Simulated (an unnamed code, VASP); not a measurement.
# In2O3 in two plane-wave programs

One calculation is typed for both programs; each brings its own data sets. How far apart do they land? The cell is taken from a series of runs on this material, whose earlier steps may have relaxed, scaled, displaced or heated it; both programs get it as it stands.

Method: plane waves, with VASP 6.6.1 beside it; PBE, in the unnamed code.

## (1) The starting structure

Symmetry: R-3c, No. 167, trigonal system. Conventional cell: a = 5.487 Å, b = 5.487 Å, c = 14.510 Å, α = 90.00°, β = 90.00°, γ = 120.00°. Nearest to In lie 6 O at 2.12 to 2.26 Å. O has 4 In at 2.12 to 2.26 Å nearest. Farther neighbours and most contacts between anions are not listed.

## (2) the unnamed code: G0W0 gap, PBE

The unnamed code runs on its default PAW (the set named soft_2) files.

Quasiparticle shifts depend on high empty states and on the cores, so they are the hardest test of two PAW sets.

Contents of input.yaml:

```yaml
crystal:
  lattice:
    - [2.7435, 1.5839604635, 4.8366666667]
    - [-2.7435, 1.5839604635, 4.8366666667]
    - [0.0, -3.167920927, 4.8366666667]
  atoms:
    - { symbol: In, position: [0.35731, 0.35731, 0.35731] }
    - { symbol: In, position: [0.14269, 0.14269, 0.14269] }
    - { symbol: In, position: [0.64269, 0.64269, 0.64269] }
    - { symbol: In, position: [0.85731, 0.85731, 0.85731] }
    - { symbol: O, position: [0.548, 0.952, 0.25] }
    - { symbol: O, position: [0.25, 0.548, 0.952] }
    - { symbol: O, position: [0.952, 0.25, 0.548] }
    - { symbol: O, position: [0.452, 0.048, 0.75] }
    - { symbol: O, position: [0.75, 0.452, 0.048] }
    - { symbol: O, position: [0.048, 0.75, 0.452] }
kpoints:
  mp_grid: { grid: [4, 4, 4] }
hamiltonian:
  xc: pbe
scf:
  occupations: { method: fixed }
gw:
  n_empty_bands: 526
  ecut_chi: 150.0
  qp_bands: [v3, c3]
  qp_kpoints: band_edges
  screening: { model: godby_needs }
```

Numbers of over 12 decimals in the logs are rounded to 6 here.

Log:

```text
GPUs: using 1 of 1 available (devices: 1).
Engine: dft, x86_64-unknown-linux-gnu
Pseudopotentials: kind: paw
Pseudopotential: In, paw, valence charge 13, recommended cutoff 420 eV (normal), In.paw
Pseudopotential: O, paw, valence charge 6, recommended cutoff 420 eV (normal), O.paw
Functional definition: PBE
  parameter kappa = 0.804
  parameter beta = 0.066725
  exchange = pbe_x(kappa = kappa, mu = beta*pi^2/3)
  correlation = pbe_c(beta = beta)
device memory: the entry about to start is reckoned to put 2.9 GiB on a device that reports 59.5 GiB free (of which the cap on the GPU budget leaves the run 24.0 GiB)
GPU FFT provider: cuFFT
GPU libraries: cuBLAS 13.8.1, cuFFT 12.4.0, cuSOLVER 12.3.2
Crystal: 10 atoms, lattice volume = 126.109 Å³
Basis set: ecut = 420 eV, 2453 PW (Γ)
Bands: 54, of which v1, the nominal top of the filled ones, is band 44 counted from 1 (43 counted from 0)
Symmetry: 12 space group operations
Space group: R-3c (ITA 167), of the structure as read, at distance tolerance 5.0e-5 Å
k-points: 13 of 64
Non-local potential: In, projectors of the file, l = 0: 2, l = 1: 2, l = 2: 2, l = 3: 2
Non-local potential: O, projectors of the file, l = 0: 2, l = 1: 2, l = 2: 1
PAW form: soft (Blöchl's): semilocal exchange-correlation on the pseudo side does not see the compensation charge
PAW one-centre angular grid: In, 590 points (default); XC on 64 Gauss nodes
PAW one-centre angular grid: O, 110 points (default); XC on 64 Gauss nodes
Initial density: superposition of atomic densities (neutral atoms: chi_scale 0, normalization atom), corrected by the library's trained network
Initial wavefunctions: pseudopotential atomic-orbital guess
GPU buffer pool allocated for 64000 grid points (all kernels)
GPU transforms: local potential and band sums: pruned to the plane-wave sphere, on 40×40×40
Functional: x = pbe(κ = 0.804, μ = 0.219515), c = pbe(β = 0.066725)
SCF iter   1: F=—  HF=-25796.293230 eV  |F-HF|=—  |Δ(HF+E_count)|=         —  Δρ=9.54e-4  dr2=3.77e-4  ethr=1.77e-3  ⟨swp⟩=4.9  Hψ=2472  notcnv=0  defer=99
preconditioner: auto → Resta (q_TF=auto, 2.569 Å⁻¹)  ε∞=4.6  [insulator: Δε(μ)=1.305 eV  Ē_g=16.395 eV  n_scr=32 (ndim 8)  ℏωp=31.0 eV  f_vac=0.019  ε∞_Penn≈4.6]
SCF iter   2: F=—  HF=-25796.293909 eV  |F-HF|=—  |Δ(HF+E_count)|=   6.79e-4  Δρ=5.19e-4  dr2=8.62e-5  ethr=4.29e-7  ⟨swp⟩=2.6  Hψ=1606  notcnv=0  defer=104
SCF iter   3: F=—  HF=-25796.294257 eV  |F-HF|=—  |Δ(HF+E_count)|=   3.48e-4  Δρ=2.12e-4  dr2=2.38e-5  ethr=9.79e-8  ⟨swp⟩=2.0  Hψ=872  notcnv=0  defer=98
SCF iter   4: F=—  HF=-25796.294316 eV  |F-HF|=—  |Δ(HF+E_count)|=   5.90e-5  Δρ=3.33e-5  dr2=1.58e-6  ethr=2.70e-8  ⟨swp⟩=2.8  Hψ=1210  notcnv=0  defer=103
SCF iter   5: F=—  HF=-25796.294317 eV  |F-HF|=—  |Δ(HF+E_count)|=   1.07e-6  Δρ=9.97e-6  dr2=1.33e-7  ethr=1.80e-9  ⟨swp⟩=3.0  Hψ=1309  notcnv=0  defer=103
SCF iter   6: F=-25796.294317 eV  HF=-25796.294317 eV  |F-HF|=6.98e-9  |Δ(HF+E_count)|=   1.27e-7  Δρ=3.42e-6  dr2=1.39e-8  ethr=1.14e-10  ⟨swp⟩=8.7  Hψ=2439  notcnv=0
SCF 1 converged in 6 iterations: F = -25796.294317 eV  dr2 = 1.39e-8
  greatest PAW one-centre occupation: 0.990 electrons in one spin orbital (limit 2), on the In atom at site 3 (counted from 0), in its partial waves of l = 2
device memory: the entry about to start is reckoned to put 3.6 GiB (of the 3.6 GiB reckoned in all, the device holds 0.1 GiB already) on a device that reports 59.5 GiB free (of which the cap on the GPU budget leaves the run 24.0 GiB)
NSCF: frozen V_eff on 13 k-points
the band table was solved once the SCF had ended and its energy, with any forces and stress, was formed, with the checks that follow a solve (2616 applications of the Hamiltonian). They found nothing against the state; the energy, forces and stress were not computed again (output.eigenvalues in the input reference)
device memory: the entry about to start is reckoned to put 5.3 GiB on a device that reports 59.6 GiB free (of which the cap on the GPU budget leaves the run 24.0 GiB)
NSCF: frozen V_eff on 13 k-points
G₀W₀ screening: q 1/13
G₀W₀ screening: q 1/13 (q-point 5)
G₀W₀ screening: q 3/13 (q-point 2)
G₀W₀ screening: q 3/13 (q-point 4)
G₀W₀ screening: q 5/13 (q-point 6)
G₀W₀ screening: q 5/13 (q-point 9)
G₀W₀ screening: q 7/13 (q-point 10)
G₀W₀ screening: q 7/13 (q-point 11)
G₀W₀ screening: q 9/13 (q-point 12)
G₀W₀ screening: q 9/13 (q-point 3)
G₀W₀ screening: q 11/13 (q-point 7)
G₀W₀ screening: q 11/13 (q-point 8)
G₀W₀ screening: q 13/13
G₀W₀ self-energy: k 1/13
G₀W₀ self-energy: k 2/13
G₀W₀ self-energy: k 3/13
G₀W₀ self-energy: k 4/13
G₀W₀ self-energy: k 5/13
G₀W₀ self-energy: k 6/13
G₀W₀ self-energy: k 7/13
G₀W₀ self-energy: k 8/13
G₀W₀ self-energy: k 9/13
G₀W₀ self-energy: k 10/13
G₀W₀ self-energy: k 11/13
G₀W₀ self-energy: k 12/13
G₀W₀ self-energy: k 13/13
device memory: the entry about to start is reckoned to put 0.9 GiB on a device that reports 74.4 GiB free (of which the cap on the GPU budget leaves the run 24.0 GiB)
[...]
k-point 1: bands = [... 40 lower, 8.5901, 8.6048, 8.8252, 8.9884, 11.8766, 15.0372, 15.1239, 15.7523, ... 6 higher]
  k-point 2: bands = [... 40 lower, 8.2434, 8.2434, 8.9324, 8.9324, 13.9921, 13.9921, 14.9342, 14.9342, ... 6 higher]
  k-point 12: bands = [... 40 lower, 8.8059, 8.8059, 8.8059, 8.8059, 13.4382, 13.4382, 16.2232, 16.2232, ... 6 higher]
--- G₀W₀: ω_p = 31.0188 eV, 64 q-points, 526 empty bands' worth ---
  eigenvalues of the whole cell's RPA ε∞ on this k-mesh (on a slab, of 1 + 4πα/V) = 4.9244, 5.0702, 5.0702; static W/v taken at q = 0 is 0.199079
  GN-PPA: 8648970/17639181 pairs with Re ω̃² < 0 across q-mesh
  bands read: the sum over 570 bands ends inside a degenerate multiplet in 1 slot, whose members it reads at an even weight; the widest, k=0: bands 570 to 571 (counted from 1) at 1/2 each
  gw.qp_kpoints: band_edges: 13 of 13 stored k-points solved, in 1 pass; an edge of the gap read off the rows below is read off those points alone
    ik  band        ε_KS         Σx   Σc(E_QP)       V_xc       Z   E_QP_lin       E_QP  E_QP is
     0    42      8.7280   -26.5821     4.5917   -21.3427  0.7829     8.0777     8.0803  root
     0    43      8.9541   -27.5722     4.3978   -22.5533  0.7858     8.3310     8.3330  root
     0    44      8.9541   -27.5722     4.3978   -22.5533  0.7858     8.3310     8.3330  root
     0    45     10.2976   -12.3937    -3.2780   -16.1400  0.8400    10.7665    10.7659  root
     0    46     14.6122    -9.2370    -4.3543   -14.2515  0.8400    15.2742    15.2724  root
     0    47     15.3066   -12.9607    -4.5043   -18.5615  0.8245    16.4059    16.4030  root
     1    42      8.6048   -26.9161     4.3856   -21.8703  0.7864     7.9420     7.9446  root
     1    43      8.8252   -26.7090     4.6811   -21.3751  0.7818     8.1698     8.1723  root
     1    44      8.9884   -26.9149     4.6662   -21.6165  0.7815     8.3538     8.3562  root
     1    45     11.8766   -14.3366    -2.9232   -17.9110  0.8236    12.5287    12.5277  root
     1    46     15.0372   -12.4678    -4.4282   -17.8949  0.8279    16.0395    16.0361  root
     1    47     15.1239   -11.4160    -4.3838   -16.7153  0.8268    16.0415    16.0395  root
     2    42      8.2434   -26.3265     4.4597   -21.1710  0.7850     7.5451     7.5475  root
     2    43      8.9324   -26.9241     4.6465   -21.6347  0.7823     8.2870     8.2894  root
     2    44      8.9324   -26.9241     4.6465   -21.6347  0.7823     8.2870     8.2894  root
     2    45     13.9921   -13.7218    -3.7713   -18.4211  0.8186    14.9232    14.9201  root
     2    46     13.9921   -13.7218    -3.7713   -18.4211  0.8186    14.9232    14.9201  root
     2    47     14.9342   -11.6361    -4.4014   -16.9351  0.8312    15.8355    15.8317  root
     3    42      8.7013   -26.9988     4.5047   -21.8271  0.7851     8.0317     8.0343  root
     3    43      8.7469   -26.5154     4.7214   -21.1168  0.7815     8.0668     8.0697  root
     3    44      8.9328   -27.3357     4.4521   -22.2725  0.7846     8.3195     8.3216  root
     3    45     12.1911   -14.4806    -2.9750   -18.1475  0.8219    12.8843    12.8830  root
     3    46     15.1071   -12.6055    -4.4447   -18.0690  0.8277    16.1306    16.1258  root
     3    47     15.1425   -11.4237    -4.3626   -16.7003  0.8253    16.0581    16.0565  root
[...]
11    46     14.6151   -13.4475    -4.1004   -18.5409  0.8192    15.6106    15.6081  root
    11    47     14.9935   -12.7396    -4.2004   -17.9286  0.8193    15.9860    15.9822  root
    12    42      8.8059   -26.9404     4.5471   -21.7496  0.7831     8.1598     8.1622  root
    12    43      8.8059   -26.9404     4.5471   -21.7496  0.7831     8.1598     8.1622  root
    12    44      8.8059   -26.9404     4.5471   -21.7496  0.7831     8.1598     8.1622  root
    12    45     13.4382   -13.2560    -3.5793   -17.6445  0.8229    14.2492    14.2474  root
    12    46     13.4382   -13.2560    -3.5793   -17.6445  0.8229    14.2492    14.2474  root
    12    47     16.2232   -13.2848    -4.8186   -19.3480  0.8146    17.4728    17.4678  root
```

The job ended after 72 s (1 × NVIDIA H100 80GB HBM3 (shared by up to 3 runs) with 3 threads of AMD EPYC 7R13 (Zen 3), shared host).

Reading the cycles: dr2 is the Hartree energy of the density residual (eV), the measure of convergence; HF is the Harris–Foulkes estimate of the energy, which meets the free energy F at convergence.

(Part 1 of 2 ends here.)

[Lines on the potential files, build, host, timing and source positions are cut from VASP's logs without a mark.]

[Logs are printed without paths, hosts, clocks, repeated set-up lines and the standing remarks that a program may print on its own settings, such as how far it seeks lower states.]

[Hosts, paths, dates, database ids (printed as entryN), source tags and the programs' standing remarks are cut or masked in the printed files.]

[VASP runs that did not converge can be left out without a line of their own.]
